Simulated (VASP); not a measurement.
# Li: single point with BLYP

The system is Li.

```
Li
1.0
     1.52723    0.88175    7.43331
    -1.52723    0.88175    7.43331
     0.00000   -1.76350    7.43331
Li
3
Direct
  0.00000 0.00000 0.00000
  0.22219 0.22219 0.22219
  0.77781 0.77781 0.77781
```

This isn't the form of Li at room conditions, which is bcc.

```
Program             : VASP 6.6.1
Task                : single point
Functional          : BLYP
Potentials or basis : VASP PAW PBE potentials, release 64 (Li_sv)
Cutoff              : 520 eV
k mesh              : 12 × 12 × 12
Occupations         : fermi-dirac, width 0.1 eV
Spin                : no spin polarisation
```

```
Band gap on the k mesh : none (metal or under the smearing width)
```

Levels at points of the mesh, in eV from the Fermi level:
```tsv
k point	band 1	band 2	band 3	band 4	band 5	band 6	band 7	band 8	band 9	band 10
(0.00, 0.00, 0.00)	-47.19	-47.18	-47.18	-3.53	-1.56	-1.56	5.82	5.82	12.65	12.65
(0.50, 0.00, 0.00)	-47.17	-47.17	-47.17	-0.06	0.84	1.05	3.80	3.91	4.54	8.52
(0.50, 0.50, 0.00)	-47.17	-47.17	-47.17	0.24	0.32	1.18	3.28	4.46	5.60	6.85
(0.50, 0.50, 0.50)	-47.19	-47.18	-47.17	-3.03	-3.03	0.03	3.04	10.65	10.67	12.34
```

It took 8.1 min on 1 thread of AMD EPYC 9R45 96-Core Processor (Zen 5), with other jobs on the host, peak memory 0.46 GiB.
